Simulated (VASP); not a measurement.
# LiF (R-3m) in VASP: vibrations by perturbation theory with PBE

Aim: the vibrations by perturbation theory of LiF with PBE.

Program: VASP 6.6.1. These are calculated values, not measurements. Logs are shortened: lines on timing, memory, paths and dates and some standing lists are left out, and cuts for length are marked.

### 1 The cell of the first run

The structure is trigonal, space group R-3m (No. 166). The conventional cell has a = 2.962 Å, b = 2.962 Å, c = 6.967 Å, α = 90.00°, β = 90.00°, γ = 120.00°. Within 2.7 Å of Li (site symmetry -3m) lie 6 F at 2.07 Å. F (site symmetry -3m) has 6 Li at 2.07 Å within 2.7 Å.

### 2 Vibrations by perturbation theory, PBE (zone-centre modes at biaxial strain +3.0 %)

INCAR reads:

```
SYSTEM = LiF
PREC = Accurate
ENCUT = 520
EDIFF = 1E-8
ISMEAR = 0
SIGMA = 0.01
LREAL = .False.
LASPH = .True.
NELM = 60
ALGO = Normal
ISIF = 2
LWAVE = .False.
LCHARG = .True.
GGA = PE
IBRION = 8
NSW = 1
LEPSILON = .True.
```

KPOINTS reads:

```
regular mesh
0
Gamma
  12 12 12
  0 0 0
```

POSCAR reads:

```
LiF
1.0
   -0.0556437714      2.0389732713      2.0389732713
    2.0389732713     -0.0556437714      2.0389732713
    2.0389732713      2.0389732713     -0.0556437714
Li F
1 1
Direct
    0.0000000000      0.0000000000      0.0000000000
    0.5000000000      0.5000000000      0.5000000000
```

Potentials or basis: VASP PAW PBE potentials, release 64 (Li_sv, F).

Started as:

```
> cat potpaw_PBE.64/Li_sv/POTCAR potpaw_PBE.64/F/POTCAR > POTCAR
> mpirun -np 1 vasp_std > vasp.out
```

OUTCAR:

```text
SYSTEM = LiF
   PREC = Accurate
   ENCUT = 520
   EDIFF = 1E-8
   ISMEAR = 0
   LREAL = .False.
   LASPH = .True.
   NELM = 60
   ISIF = 2
   GGA = PE
   IBRION = 8
   NSW = 1
   LEPSILON = .True.

 ion  position               nearest neighbor table
   1  0.000  0.000  0.000-   2 2.07   2 2.07   2 2.07   2 2.07   2 2.07   2 2.07
   2  0.500  0.500  0.500-   1 2.07   1 2.07   1 2.07   1 2.07   1 2.07   1 2.07

  LATTYP: Found a trigonal (rhomboedric) cell.
 ALAT       =     2.8840804828
 COS(alpha) =     0.4725339468

  Lattice vectors:

 A1 = (  -0.0556437714,   2.0389732713,   2.0389732713)
 A2 = (   2.0389732713,  -0.0556437714,   2.0389732713)
 A3 = (   2.0389732713,   2.0389732713,  -0.0556437714)

Analysis of symmetry for initial positions (statically):
=====================================================================
 Subroutine PRICEL returns:
 Original cell was already a primitive cell.

 Routine SETGRP: Setting up the symmetry group for a
 trigonal (rhombohedral) supercell.

 Subroutine GETGRP returns: Found 12 space group operations
 (whereof 12 operations were pure point group operations)
 out of a pool of 12 trial point group operations.

The static configuration has the point symmetry D_3d.

Analysis of symmetry for dynamics (positions and initial velocities):
=====================================================================
 Subroutine PRICEL returns:
 Original cell was already a primitive cell.

 Routine SETGRP: Setting up the symmetry group for a
 trigonal (rhombohedral) supercell.

 Subroutine GETGRP returns: Found 12 space group operations
 (whereof 12 operations were pure point group operations)
 out of a pool of 12 trial point group operations.

The dynamic configuration has the point symmetry D_3d.

 Subroutine INISYM returns: Found 12 space group operations
 (whereof 12 operations are pure point group operations),
 and found     1 'primitive' translations

----------------------------------------------------------------------------------------

                                     Primitive cell

  volume of cell :      17.6475

  direct lattice vectors                    reciprocal lattice vectors
    -0.055643771  2.038973271  2.038973271    -0.235404890  0.242009348  0.242009348
     2.038973271 -0.055643771  2.038973271     0.242009348 -0.235404890  0.242009348
     2.038973271  2.038973271 -0.055643771     0.242009348  0.242009348 -0.235404890

  length of vectors
     2.884080483  2.884080483  2.884080483     0.415394405  0.415394405  0.415394405

  position of ions in fractional coordinates (direct lattice)
     0.000000000  0.000000000  0.000000000
     0.500000000  0.500000000  0.500000000

  ion indices of the primitive-cell ions
   primitive index   ion index
                 1           1
                 2           2

----------------------------------------------------------------------------------------

 KPOINTS: regular mesh

Automatic generation of k-mesh.
 Grid dimensions read from file:
 generate k-points for:   12   12   12

 Generating k-lattice:

  Cartesian coordinates                     Fractional coordinates (reciprocal lattice)
[... 438 lines left out ...]
  ---------------------------------------------------
  ---------------------------------------------------
  free energy    TOTEN  =        -0.05581544 eV

  energy without entropy =       -0.05581544

------------------------ aborting loop because EDIFF is reached ----------------------------------------

--------------------------------------- Ionic step        2  -------------------------------------------

------------------------ aborting loop because EDIFF is reached ----------------------------------------

--------------------------------------- Ionic step        3  -------------------------------------------

------------------------ aborting loop because EDIFF is reached ----------------------------------------

 PIEZOELECTRIC TENSOR FIELD DIRECTION 3  (e Angst)
 -----------------------------------------------------------------------------
    -0.00015  0.00000 -0.00000           ( -0.00001  0.00000 -0.00000)
     0.00000 -0.00015 -0.00000           (  0.00000 -0.00001 -0.00000)
    -0.00000 -0.00000 -0.00019           ( -0.00000 -0.00000 -0.00001)

 PIEZOELECTRIC TENSOR FIELD DIRECTION 3  (C/m^2)
 -----------------------------------------------------------------------------
    -0.00013  0.00000 -0.00000
     0.00000 -0.00013 -0.00000
    -0.00000 -0.00000 -0.00018

--------------------------------------- Ionic step        4  -------------------------------------------

------------------------ aborting loop because EDIFF is reached ----------------------------------------

[... ionic steps 5 to 6 ...]

--------------------------------------- Ionic step        7  -------------------------------------------

 Free energy of the ion-electron system (eV)
  ---------------------------------------------------
  ---------------------------------------------------
  free energy    TOTEN  =        -0.52384475 eV

  energy without entropy =       -0.52384475

------------------------ aborting loop because EDIFF is reached ----------------------------------------

 INTERNAL STRAIN TENSOR  FOR ION    2  DIRECTION 1   (eV/Angst):
 -----------------------------------------------------------------------------
     0.00214  0.00050  0.00050
     0.00050  0.00433  0.00015
     0.00050  0.00015  0.00433

 MACROSCOPIC STATIC DIELECTRIC TENSOR (including local field effects in DFT)
 ------------------------------------------------------
           2.035059    -0.005740    -0.005740
          -0.005740     2.035059    -0.005740
          -0.005740    -0.005740     2.035059
 ------------------------------------------------------

 PIEZOELECTRIC TENSOR (including local field effects)  for field in x, y, z        (e  Angst)
          XX          YY          ZZ          XY          YZ          ZX
  --------------------------------------------------------------------------------
  x     0.00000     0.00000     0.00000     0.00000     0.00000     0.00000
  y     0.00000     0.00000     0.00000     0.00000     0.00000     0.00000
  z     0.00000     0.00000     0.00000     0.00000     0.00000     0.00000

 PIEZOELECTRIC TENSOR (including local field effects)  for field in x, y, z        (C/m^2)
          XX          YY          ZZ          XY          YZ          ZX
  --------------------------------------------------------------------------------
  x     0.00000     0.00000     0.00000     0.00000     0.00000     0.00000
  y     0.00000     0.00000     0.00000     0.00000     0.00000     0.00000
  z     0.00000     0.00000     0.00000     0.00000     0.00000     0.00000

 BORN EFFECTIVE CHARGES (including local field effects) (in |e|, cummulative output)
 ---------------------------------------------------------------------------------
 ion    1
    1     1.05920    -0.00562    -0.00562
    2    -0.00562     1.05920    -0.00562
    3    -0.00562    -0.00562     1.05920
 ion    2
    1    -1.05920     0.00562     0.00562
    2     0.00562    -1.05920     0.00562
    3     0.00562     0.00562    -1.05920

 INTERNAL STRAIN TENSOR FOR ION    2 for displacements in x,y,z  (eV/Angst):
          X           Y           Z          XY          YZ          ZX
  --------------------------------------------------------------------------------
  x     0.00000     0.00000     0.00000     0.00000     0.00000     0.00000
  y     0.00000     0.00000     0.00000     0.00000     0.00000     0.00000
  z     0.00000     0.00000     0.00000     0.00000     0.00000     0.00000

 SECOND DERIVATIVES (NOT SYMMETRIZED)
 ------------------------------------
               1X          1Y          1Z          2X          2Y          2Z
  1X    -1.018391   -0.007457   -0.007457    1.018391    0.007457    0.007457
  1Y    -0.007457   -1.018391   -0.007457    0.007457    1.018391    0.007457
  1Z    -0.007457   -0.007457   -1.018391    0.007457    0.007457    1.018391
  2X     1.005403   -0.002230   -0.002230   -1.005403    0.002230    0.002230
  2Y    -0.002230    1.005403   -0.002230    0.002230   -1.005403    0.002230
  2Z    -0.002230   -0.002230    1.005403    0.002230    0.002230   -1.005403

 Eigenvectors and eigenvalues of the dynamical matrix
 ----------------------------------------------------

   1 f  =    6.993191 THz    43.939513 2PiTHz  233.267735 cm-1    28.921500 meV
             X         Y         Z           dx          dy          dz
      0.000000  0.000000  0.000000    -0.495535   -0.495535   -0.495535
      2.011151  2.011151  2.011151     0.296275    0.296275    0.296275
[... 21 lines left out ...]
   6 f/i=    0.049005 THz     0.307908 2PiTHz    1.634635 cm-1     0.202669 meV
             X         Y         Z           dx          dy          dz
      0.000000  0.000000  0.000000    -0.296275   -0.296275   -0.296275
      2.011151  2.011151  2.011151    -0.495535   -0.495535   -0.495535

--------------------------------------------------------------------------------------------------------

 MACROSCOPIC STATIC DIELECTRIC TENSOR IONIC CONTRIBUTION
 ------------------------------------------------------
          11.369359    -0.149770    -0.149770
          -0.149770    11.369359    -0.149770
          -0.149770    -0.149770    11.369359
 ------------------------------------------------------

 ELASTIC MODULI CONTR FROM IONIC RELAXATION (kBar)
 Direction    XX          YY          ZZ          XY          YZ          ZX
 --------------------------------------------------------------------------------
 XX           0.0000      0.0000      0.0000      0.0000      0.0000      0.0000
 YY           0.0000      0.0000      0.0000      0.0000      0.0000      0.0000
 ZZ           0.0000      0.0000      0.0000      0.0000      0.0000      0.0000
 XY           0.0000      0.0000      0.0000      0.0000      0.0000      0.0000
 YZ           0.0000      0.0000      0.0000      0.0000      0.0000      0.0000
 ZX           0.0000      0.0000      0.0000      0.0000      0.0000      0.0000
 --------------------------------------------------------------------------------

 PIEZOELECTRIC TENSOR IONIC CONTR  for field in x, y, z        (C/m^2)
          XX          YY          ZZ          XY          YZ          ZX
  --------------------------------------------------------------------------------
  x     0.00000     0.00000     0.00000     0.00000     0.00000     0.00000
  y     0.00000     0.00000     0.00000     0.00000     0.00000     0.00000
  z     0.00000     0.00000     0.00000     0.00000     0.00000     0.00000
```

It took 29 min on 1 thread of AMD EPYC 7R43 (Zen 3), shared host; peak memory 0.28 GiB.

Results:

* Electronic dielectric tensor (diagonal): 2.04
* Born charges (mean of the diagonal): Li +1.06; F -1.06 e
* Highest phonon frequency at Γ, LO-TO splitting left out: 233 cm⁻¹

Phonon frequencies in cm⁻¹ (negative: imaginary):
| q point | frequencies |
| --- | --- |
| (0.000, 0.000, 0.000) | -2 0 0 232 232 233 |

Electronic dielectric tensor:
```
 2.04 -0.01 -0.01
-0.01  2.04 -0.01
-0.01 -0.01  2.04
```

Born effective charge tensors (e):
atom 1, Li
```
 1.06 -0.01 -0.01
-0.01  1.06 -0.01
-0.01 -0.01  1.06
```
atom 2, F
```
-1.06  0.01  0.01
 0.01 -1.06  0.01
 0.01  0.01 -1.06
```

Caveat: the cell differs from its parent crystal (zone-centre modes at biaxial strain +3.0 %); the cell stands under pressure or tension, which shifts response properties.
